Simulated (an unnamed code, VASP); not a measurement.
## Al2O3 (amorphous Al2O3) in two plane-wave programs

One calculation is typed for both programs; each brings its own data sets. How far apart do they land? Of the first pair: The structure shown is the start of the unnamed-code relaxation below; VASP solves that cell, so the two are compared at the walk's first step.

Calculated with the unnamed code; plane waves, with VASP 6.6.1 beside it; PBE.

### Step 1. The starting structure

The cell holds 155 atoms: 62 Al and 93 O. Its edges and angles: a = 12.125 Å, b = 12.403 Å, c = 12.493 Å, α = 91.3°, β = 91.3°, γ = 90.2°. As first built, before any earlier steps moved the atoms or strained the cell (in the runner's words): 155 atoms (62 Al, 93 O) placed at random at 2.7 g/cm^3, melted at 5000 K for 10 ps at fixed volume with the Morse and Coulomb pair potential with partial charges (Pedone, Malavasi, Menziani, Cormack and Segre, J. Phys. Chem. B 110, 11780 (2006)). Quenched from 5000 K to 300 K at 20 K/ps and fixed volume, held 5 ps, then minimised at fixed cell.

### Step 2. The unnamed code: relaxation, PBE

The unnamed code runs on its default PAW (the set named soft_2) files.

The two programs are compared at the cell with which this relaxation starts, whose forces are those of its first step.

Input file input.yaml:

```yaml
crystal:
  lattice:
    - [12.12394, -0.01894, -0.14122]
    - [-0.01875, 12.40205, -0.14675]
    - [-0.13981, -0.14675, 12.49176]
  atoms:
    - { symbol: Al, position: [0.31219, 0.67262, 0.01563] }
    - { symbol: Al, position: [0.85424, 0.93009, 0.46889] }
    - { symbol: Al, position: [0.19098, 0.59063, 0.81657] }
    - { symbol: Al, position: [0.43743, 0.88019, 0.53005] }
    - { symbol: Al, position: [0.02743, 0.75427, 0.68273] }
    - { symbol: Al, position: [0.57071, 0.34989, 0.94595] }
    - { symbol: Al, position: [0.94181, 0.8288, 0.89213] }
    - { symbol: Al, position: [0.05569, 0.58, 0.47609] }
    - { symbol: Al, position: [0.25308, 0.23875, 0.41326] }
    - { symbol: Al, position: [0.84355, 0.24914, 0.24354] }
    - { symbol: Al, position: [0.43104, 0.92697, 0.25976] }
    - { symbol: Al, position: [0.62644, 0.70625, 0.57848] }
    - { symbol: Al, position: [0.19175, 0.05426, 0.17567] }
    - { symbol: Al, position: [0.21004, 0.21809, 0.9792] }
    - { symbol: Al, position: [0.44414, 0.4339, 0.48967] }
    - { symbol: Al, position: [0.07852, 0.32243, 0.56899] }
    - { symbol: Al, position: [0.32288, 0.00853, 0.97021] }
    - { symbol: Al, position: [0.9391, 0.03054, 0.16834] }
    - { symbol: Al, position: [0.18844, 0.85425, 0.53108] }
    - { symbol: Al, position: [0.78454, 0.88238, 0.73968] }
    - { symbol: Al, position: [0.60994, 0.54747, 0.35009] }
    - { symbol: Al, position: [0.58331, 0.72548, 0.78488] }
    - { symbol: Al, position: [0.62113, 0.30635, 0.34025] }
    - { symbol: Al, position: [0.401, 0.65985, 0.24509] }
    - { symbol: Al, position: [0.75064, 0.92824, 0.02105] }
    - { symbol: Al, position: [0.27233, 0.0048, 0.39691] }
    - { symbol: Al, position: [0.04716, 0.17405, 0.76519] }
    - { symbol: Al, position: [0.46736, 0.19791, 0.47635] }
    - { symbol: Al, position: [0.07545, 0.41621, 0.27684] }
    - { symbol: Al, position: [0.2406, 0.1163, 0.6174] }
[... 119 atom lines left out ...]
    - { symbol: O, position: [0.82112, 0.41225, 0.51212] }
    - { symbol: O, position: [0.70661, 0.39491, 0.92643] }
    - { symbol: O, position: [0.59366, 0.34521, 0.21171] }
    - { symbol: O, position: [0.07808, 0.50657, 0.8571] }
    - { symbol: O, position: [0.74103, 0.60402, 0.59027] }
    - { symbol: O, position: [0.3343, 0.15227, 0.94298] }
kpoints:
  mp_grid: { grid: [1, 1, 1] }
hamiltonian:
  xc: pbe
scf:
  occupations: { method: fixed }
output:
  forces: true
  eigenvalues: true
  stress: true
relax:
  f_tol: 0.05
  max_steps: 70
```

On the command line:

```console
dft run input.yaml --threads 4 --pin off --max-ram 8192MiB --backend cpu --events-out ev --progress --plain --runs-dir out
```

Numbers of over 12 decimals in the logs are rounded to 6 here.

The log of the run:

```text
Warning: output.stress: scf.convergence.dr2_threshold = 1e-7 eV (the SCF's general default) is looser than the 1.08e-8 eV advised for a printed stress (1e-10 eV for each atom of the cell: 155, of which 108 are counted). What an SCF threshold leaves in a stress goes as its square root, and in the free energy as the threshold itself, and one threshold admits the most on a small cell: [figures from the program's tests c [...]
Engine: dft, aarch64-unknown-linux-gnu
Pseudopotentials: kind: paw
Pseudopotential: Al, paw, valence charge 3, recommended cutoff 420 eV (normal), Al.paw
Pseudopotential: O, paw, valence charge 6, recommended cutoff 420 eV (normal), O.paw
Functional definition: PBE
  parameter kappa = 0.804
  parameter beta = 0.066725
  exchange = pbe_x(kappa = kappa, mu = beta*pi^2/3)
  correlation = pbe_c(beta = beta)
Crystal: 155 atoms, lattice volume = 1877.771 Å³
Basis set: ecut = 420 eV, 36657 PW (Γ), exchange–correlation on 180×180×180 points (8 copies of the dense FFT grid, shifted against one another)
Bands: 527, of which v1, the nominal top of the filled ones, is band 372 counted from 1 (371 counted from 0)
Symmetry: 1 space group operations
Space group: P1 (ITA 1), of the structure as read, at distance tolerance 1.2e-4 Å
k-points: 1
Non-local potential: Al, projectors of the file, l = 0: 2, l = 1: 2, l = 2: 1
Non-local potential: O, projectors of the file, l = 0: 2, l = 1: 2, l = 2: 1
PAW form: soft (Blöchl's): semilocal exchange-correlation on the pseudo side does not see the compensation charge
PAW one-centre angular grid: Al, 110 points (default); XC on 64 Gauss nodes
PAW one-centre angular grid: O, 110 points (default); XC on 64 Gauss nodes
Initial density: superposition of atomic densities (neutral atoms: chi_scale 0, normalization atom), corrected by the library's trained network
Initial wavefunctions: pseudopotential atomic-orbital guess
Functional: x = pbe(κ = 0.804, μ = 0.219515), c = pbe(β = 0.066725)
SCF iter   1: F=—  HF=-86307.964251 eV  |F-HF|=—  |Δ(HF+E_count)|=         —  Δρ=2.37e-3  dr2=1.81e-1  ethr=1.77e-3  ⟨swp⟩=5.0  Hψ=1907  notcnv=0  defer=150
preconditioner: auto → Resta (q_TF=auto, 2.338 Å⁻¹)  ε∞=3.3  [insulator: Δε(μ)=3.289 eV  Ē_g=15.395 eV  n_scr=414 (ndim 8)  ℏωp=23.4 eV  f_vac=0.073  ε∞_Penn≈3.3]
SCF iter   2: F=—  HF=-86307.940137 eV  |F-HF|=—  |Δ(HF+E_count)|=   2.41e-2  Δρ=1.28e-3  dr2=4.34e-2  ethr=2.44e-5  ⟨swp⟩=2.0  Hψ=799  notcnv=0  defer=153
SCF iter   3: F=—  HF=-86307.944478 eV  |F-HF|=—  |Δ(HF+E_count)|=   4.34e-3  Δρ=5.59e-4  dr2=1.11e-2  ethr=5.83e-6  ⟨swp⟩=3.0  Hψ=663  notcnv=0  defer=153
SCF iter   4: F=—  HF=-86307.943623 eV  |F-HF|=—  |Δ(HF+E_count)|=   8.55e-4  Δρ=1.89e-4  dr2=7.61e-4  ethr=1.49e-6  ⟨swp⟩=3.0  Hψ=663  notcnv=0  defer=153
SCF iter   5: F=—  HF=-86307.943771 eV  |F-HF|=—  |Δ(HF+E_count)|=   1.48e-4  Δρ=1.36e-4  dr2=2.77e-4  ethr=1.02e-7  ⟨swp⟩=2.0  Hψ=681  notcnv=0  defer=153
SCF iter   6: F=-86307.943760 eV  HF=-86307.943751 eV  |F-HF|=8.41e-6  |Δ(HF+E_count)|=   1.97e-5  Δρ=2.82e-5  dr2=1.65e-5  ethr=8.40e-9  ⟨swp⟩=16.0  Hψ=3697  notcnv=0
SCF 1 converged in 6 iterations: F = -86307.943760 eV  dr2 = 1.65e-5
  greatest PAW one-centre occupation: 0.863 electrons in one spin orbital (limit 2), on the O atom at site 72 (counted from 0), in its partial waves of l = 0
relax step   1: F+E_penalty+E_count = -86307.94375960 eV  Δ(F+E_penalty+E_count) = +0.000e0 eV  max|allowed force component| = 2.826e-1 eV/Å  Δτ_max = 0.0000 Å  (6 SCF iters, dr2 threshold 6.25e-5 eV, accepted)
Initial density: handed on by an earlier stage of this run
Initial wavefunctions: those handed on with the density
iter 1 solved again at ethr=1.85e-6 eV; its pass at ethr=3.10e-3 eV (dr2=1.37e-2 eV) is discarded
SCF iter   1: F=—  HF=-86307.987249 eV  |F-HF|=—  |Δ(HF+E_count)|=         —  Δρ=9.39e-4  dr2=1.44e-2  ethr=1.85e-6  ⟨swp⟩=3.0  Hψ=1531  notcnv=0  defer=153
[...]
- { symbol: Al, position: [0.768498, 0.472868, 0.632708] }
    - { symbol: Al, position: [0.666262, 0.819178, 0.409700] }
    - { symbol: Al, position: [0.176483, 0.631457, 0.229547] }
    - { symbol: Al, position: [0.651267, 0.101271, 0.866980] }
    - { symbol: Al, position: [0.851953, 0.662828, 0.520783] }
    - { symbol: Al, position: [0.993123, 0.00429135, 0.628883] }
    - { symbol: Al, position: [0.606567, 0.771005, 0.164941] }
    - { symbol: Al, position: [0.829949, 0.379657, 0.013456] }
    - { symbol: Al, position: [0.064679, 0.033955, 0.961123] }
    - { symbol: Al, position: [0.540017, 0.332539, 0.688973] }
    - { symbol: Al, position: [0.405134, 0.567993, 0.651882] }
    - { symbol: Al, position: [0.070704, 0.865748, 0.295908] }
    - { symbol: Al, position: [0.232723, 0.319811, 0.180658] }
    - { symbol: Al, position: [0.494317, 0.838591, 0.983836] }
    - { symbol: O, position: [0.100587, 0.587527, 0.096934] }
    - { symbol: O, position: [0.108512, 0.547543, 0.327109] }
    - { symbol: O, position: [0.560256, 0.980833, 0.243566] }
    - { symbol: O, position: [0.450449, 0.959548, 0.643941] }
    - { symbol: O, position: [0.907430, 0.340197, 0.898426] }
    - { symbol: O, position: [0.728733, 0.207397, 0.800812] }
    - { symbol: O, position: [0.768442, 0.293258, 0.362825] }
    - { symbol: O, position: [0.573828, 0.832084, 0.516240] }
    - { symbol: O, position: [0.325870, 0.786953, 0.546854] }
    - { symbol: O, position: [0.375992, 0.561705, 0.504953] }
    - { symbol: O, position: [0.302309, 0.627028, 0.146903] }
    - { symbol: O, position: [0.926726, 0.097728, 0.737707] }
    - { symbol: O, position: [0.809039, 0.271821, 0.103785] }
    - { symbol: O, position: [0.652720, 0.638495, 0.115492] }
    - { symbol: O, position: [0.708829, 0.010046, 0.763183] }
    - { symbol: O, position: [0.493275, 0.308818, 0.824582] }
    - { symbol: O, position: [0.257407, 0.564343, 0.942547] }
    - { symbol: O, position: [0.807878, 0.884013, 0.900771] }
    - { symbol: O, position: [0.110431, 0.088986, 0.670038] }
    - { symbol: O, position: [0.287956, 0.575069, 0.721163] }
    - { symbol: O, position: [0.404028, 0.922415, 0.398424] }
    - { symbol: O, position: [0.851746, 0.498250, 0.082640] }
    - { symbol: O, position: [0.068688, 0.978342, 0.209051] }
    - { symbol: O, position: [0.864914, 0.443027, 0.734731] }
[...]
- { symbol: O, position: [0.461125, 0.698670, 0.015604] }
    - { symbol: O, position: [0.293394, 0.673986, 0.332189] }
    - { symbol: O, position: [0.821022, 0.412391, 0.513716] }
    - { symbol: O, position: [0.706835, 0.395493, 0.927170] }
    - { symbol: O, position: [0.594624, 0.343883, 0.210711] }
    - { symbol: O, position: [0.077505, 0.507241, 0.859491] }
    - { symbol: O, position: [0.739829, 0.604104, 0.590640] }
    - { symbol: O, position: [0.334255, 0.152936, 0.944213] }
```

It took 2.6 min on 4 threads of Arm Neoverse V2, shared host; peak memory 2.7 GiB.

The column dr2 measures how far the density is from self-consistency, as an energy; F and HF (Harris–Foulkes) agree once it is small.

### Step 3. VASP: single point, PBE, start cell, pair 1

The same cell, functional and mesh now go to VASP, with its own data sets.

Lines of VASP's logs that name or quote its potential files are left out.

Input file INCAR:

```
SYSTEM = Al2O3
PREC = Accurate
ENCUT = 520
EDIFF = 1E-06
NELM = 120
ISMEAR = 0
SIGMA = 0.01
LREAL = Auto
ALGO = Normal
GGA = PE
NBANDS = 480
LORBIT = 11
LWAVE = .FALSE.
LCHARG = .FALSE.
ISIF = 2
LASPH = .TRUE.
GGA_COMPAT = .FALSE.
EFERMI = MIDGAP
```

Input file POSCAR:

```
Al2O3
1.0
   12.1239400000     -0.0189400000     -0.1412200000
   -0.0187500000     12.4020500000     -0.1467500000
   -0.1398100000     -0.1467500000     12.4917600000
Al O
62 93
Direct
    0.3121920320      0.6726232514      0.0156339236
    0.8542432788      0.9300872490      0.4688872136
    0.1909807830      0.5906321455      0.8165739314
    0.4374328558      0.8801907457      0.5300487889
    0.0274328861      0.7542712523      0.6827271240
    0.5707066539      0.3498878723      0.9459468673
    0.9418116765      0.8288030987      0.8921264497
    0.0556862651      0.5800025512      0.4760881884
    0.2530823218      0.2387540502      0.4132626181
    0.8435476540      0.2491375860      0.2435434831
    0.4310395928      0.9269664441      0.2597635351
    0.6264398543      0.7062506936      0.5784779827
    0.1917510247      0.0542580865      0.1756711187
    0.2100382839      0.2180910525      0.9792028080
    0.4441374609      0.4339016953      0.4896664814
    0.0785220198      0.3224294944      0.5689915118
    0.3228822656      0.0085303582      0.9702115045
    0.9391013752      0.0305426067      0.1683431337
    0.1884426975      0.8542463275      0.5310838926
    0.7845435569      0.8823788832      0.7396781832
    0.6099429331      0.5474682379      0.3500929497
    0.5833117686      0.7254791865      0.7848805419
    0.6211276131      0.3063521978      0.3402461164
    0.4010031137      0.6598474808      0.2450865433
    0.7506427158      0.9282421819      0.0210478991
    0.2723274344      0.0047979106      0.3969066147
    0.0471583512      0.1740506759      0.7651925460
    0.4673570785      0.1979072835      0.4763494544
    0.0754465213      0.4162098522      0.2768411620
    0.2405983267      0.1163001887      0.6174025396
[... 119 atom lines left out ...]
    0.8211215871      0.4122467954      0.5121180689
    0.7066126035      0.3949134899      0.9264300136
    0.5936577941      0.3452100189      0.2117072313
    0.0780793218      0.5065660905      0.8570981940
    0.7410339151      0.6040176453      0.5902681767
    0.3342966677      0.1522662459      0.9429779668
```

Input file KPOINTS:

```
Automatic mesh
0
Gamma
1 1 1
0 0 0
```

Potentials, in the order of the species: Al and O (PBE family, release 64).

On the command line:

```console
export OMP_NUM_THREADS=3
mpirun -np 1 vasp_gam
```

The log of the run:

```text
[banner, memory and clock lines left out]
running    1 mpi-ranks, on    1 nodes
[...]
Offloading initialized ...    1 GPUs detected
[...]
LDA part: xc-table for (Slater+PW92), standard interpolation
 POSCAR, INCAR and KPOINTS ok, starting setup
[...]
entering main loop
       N       E                     dE             d eps       ncg     rms          rms(c)
DAV:   1     0.647916638523E+04    0.64792E+04   -0.42965E+05   960   0.151E+03
DAV:   2    -0.700149466016E+03   -0.71793E+04   -0.69394E+04  1184   0.361E+02
DAV:   3    -0.130032958089E+04   -0.60018E+03   -0.59591E+03  1128   0.110E+02
DAV:   4    -0.131207063799E+04   -0.11741E+02   -0.11691E+02  1136   0.169E+01
[...]
DAV:  16    -0.113851319081E+04    0.13465E-04   -0.15278E-04  1136   0.372E-02    0.197E-02
DAV:  17    -0.113851318771E+04    0.30953E-05   -0.75531E-05  1152   0.176E-02    0.918E-03
DAV:  18    -0.113851318798E+04   -0.27253E-06   -0.95751E-06  1096   0.526E-03
   1 F= -.11385132E+04 E0= -.11385132E+04  d E =0.000000E+00
```

From OUTCAR (step 3):

```text
  FREE ENERGIE OF THE ION-ELECTRON SYSTEM (eV)
  ---------------------------------------------------
  free  energy   TOTEN  =     -1138.5131879830 eV

  energy  without entropy=    -1138.5131879830  energy(sigma->0) =    -1138.51318798

[... 1 further part left out ...]
```

The run ends at a pressure of 1.57 GPa, with forces up to 0.35 eV/Å.

### Step 4. Comparison

Known differences besides the potentials themselves: fixed occupations in the unnamed code, narrow Gaussian smearing in VASP; the cutoff is 420 eV in the unnamed code and 520 eV in VASP (PREC = Accurate, projectors in real space). Total energies have different zeros and are not compared.

Forces on 9 of the 155 atoms, those with the largest forces and the largest differences (eV/Å; atoms numbered as in POSCAR):

```csv
atom,"unnamed code x, y, z","VASP x, y, z"
Al6,"-0.238, -0.033, 0.052","-0.265, -0.003, 0.043"
Al11,"-0.163, -0.181, 0.029","-0.187, -0.198, 0.016"
Al34,"0.041, -0.090, -0.047","0.034, -0.108, -0.013"
Al37,"0.195, 0.218, -0.092","0.206, 0.245, -0.111"
Al46,"0.207, 0.020, -0.106","0.233, 0.003, -0.109"
Al47,"0.071, 0.013, -0.102","0.075, 0.023, -0.062"
Al61,"-0.175, -0.283, 0.029","-0.174, -0.304, 0.029"
O126,"-0.234, 0.058, 0.022","-0.259, 0.061, 0.027"
O131,"-0.221, 0.066, 0.140","-0.233, 0.072, 0.128"
```

The forces differ by 11 meV/Å r.m.s., which is 13.6 % of the r.m.s. force of 0.081 eV/Å (both taken over all components).

### Step 5. The unnamed code: relaxation, PBE

This run makes the geometry at which the two programs are then compared.

The structure compared here is the end of the unnamed-code relaxation.

This is the run of step 2 again, met here at its other cell.

### Step 6. VASP: single point, PBE, relaxed atoms in a fixed cell, pair 2

The same cell, functional and mesh now go to VASP, with its own data sets.

Edit INCAR of step 3 so:

```diff
@@ -2,3 +2,3 @@
 PREC = Accurate
-ENCUT = 520
+ENCUT = 600
 EDIFF = 1E-06
```

Input file POSCAR:

```
Al2O3
1.0
   12.1239400000     -0.0189400000     -0.1412200000
   -0.0187500000     12.4020500000     -0.1467500000
   -0.1398100000     -0.1467500000     12.4917600000
Al O
62 93
Direct
    0.3124800000      0.6723300000      0.0161100000
    0.8542000000      0.9293300000      0.4690700000
    0.1904800000      0.5911800000      0.8171800000
    0.4371400000      0.8825400000      0.5302000000
    0.0272100000      0.7538400000      0.6827300000
    0.5695200000      0.3507200000      0.9460600000
    0.9410900000      0.8277900000      0.8911600000
    0.0563700000      0.5798600000      0.4762400000
    0.2536700000      0.2378800000      0.4128300000
    0.8445200000      0.2503700000      0.2437700000
    0.4316400000      0.9269500000      0.2582300000
    0.6254500000      0.7070600000      0.5789200000
    0.1914400000      0.0536100000      0.1740800000
    0.2086800000      0.2183200000      0.9792000000
    0.4436900000      0.4337000000      0.4889500000
    0.0795300000      0.3228300000      0.5691500000
    0.3233700000      0.0094100000      0.9700500000
    0.9378300000      0.0316700000      0.1690900000
    0.1881400000      0.8539300000      0.5307400000
    0.7832900000      0.8831200000      0.7394000000
    0.6103900000      0.5479000000      0.3506700000
    0.5822800000      0.7248700000      0.7847900000
    0.6206800000      0.3062400000      0.3399100000
    0.4023200000      0.6600100000      0.2450700000
    0.7511300000      0.9291500000      0.0214500000
    0.2725100000      0.0048100000      0.3963100000
    0.0474600000      0.1742200000      0.7646300000
    0.4689400000      0.1972100000      0.4777400000
    0.0759700000      0.4166800000      0.2766200000
    0.2419100000      0.1159000000      0.6167200000
[... 119 atom lines left out ...]
    0.8210200000      0.4123900000      0.5137200000
    0.7068300000      0.3954900000      0.9271700000
    0.5946200000      0.3438800000      0.2107100000
    0.0775100000      0.5072400000      0.8594900000
    0.7398300000      0.6041000000      0.5906400000
    0.3342500000      0.1529400000      0.9442100000
```

KPOINTS is that of step 3.

The log of the run:

```text
[... set-up lines as in an earlier step ...]
 entering main loop
       N       E                     dE             d eps       ncg     rms          rms(c)
DAV:   1     0.689377313337E+04    0.68938E+04   -0.46423E+05   968   0.169E+03
DAV:   2    -0.656383457303E+03   -0.75502E+04   -0.72893E+04  1200   0.376E+02
DAV:   3    -0.129848174480E+04   -0.64210E+03   -0.63750E+03  1128   0.115E+02
DAV:   4    -0.131141590780E+04   -0.12934E+02   -0.12879E+02  1136   0.178E+01
[...]
DAV:  16    -0.113887019293E+04    0.10641E-04   -0.14369E-04  1136   0.357E-02    0.189E-02
DAV:  17    -0.113887019007E+04    0.28571E-05   -0.73259E-05  1144   0.176E-02    0.882E-03
DAV:  18    -0.113887019028E+04   -0.21035E-06   -0.83051E-06  1096   0.502E-03
   1 F= -.11388702E+04 E0= -.11388702E+04  d E =0.000000E+00
```

OUTCAR, selected parts (step 6):

```text
  FREE ENERGIE OF THE ION-ELECTRON SYSTEM (eV)
  ---------------------------------------------------
  free  energy   TOTEN  =     -1138.8701902800 eV

  energy  without entropy=    -1138.8701902800  energy(sigma->0) =    -1138.87019028

[... 1 part as in an earlier step ...]
```

The run ends at a pressure of 0.76 GPa, with forces up to 0.070 eV/Å.

### Step 7. Differences

What differs besides the data sets and the points named for the pairs above, as far as they apply: the cutoff is 420 eV in the unnamed code and 600 eV in VASP (PREC = Accurate, projectors in real space). Total energies have different zeros and are not compared.

The two programs side by side:

```csv
quantity,unnamed code,VASP,difference
pressure (GPa),1.04,0.76,+0.28
gap on the k mesh (eV),3.170,3.153,+0.017
```

The largest component of a force difference here is 32 meV/Å. A gap on the mesh is an upper bound, since the band edges may lie between its points.

### Step 8. Summary of results

| Item | Value |
| --- | --- |
| r.m.s. force difference (single point, PBE, start cell, pair 1) | 11 meV/Å |
| difference in gap on the k mesh (single point, PBE, relaxed atoms in a fixed cell, pair 2) | 0.017 eV |
| r.m.s. force difference (single point, PBE, relaxed atoms in a fixed cell, pair 2) | 10 meV/Å |

In words: The r.m.s. force difference is 11 meV/Å (single point, PBE, start cell, pair 1), within the 12 meV/Å picked in this series as the mark of a large difference. Such differences can come from data sets, numerical settings and the points named under the comparisons, not from the functional's error against experiment.

[Lines on the potential files, build, host, timing and source positions are cut from VASP's logs without a mark.]

[Logs are printed without paths, hosts, clocks, repeated set-up lines and the standing remarks that a program may print on its own settings, such as how far it seeks lower states.]

[Hosts, paths, dates, database ids (printed as entryN), source tags and the programs' standing remarks are cut or masked in the printed files.]

[VASP runs that did not converge can be left out without a line of their own.]
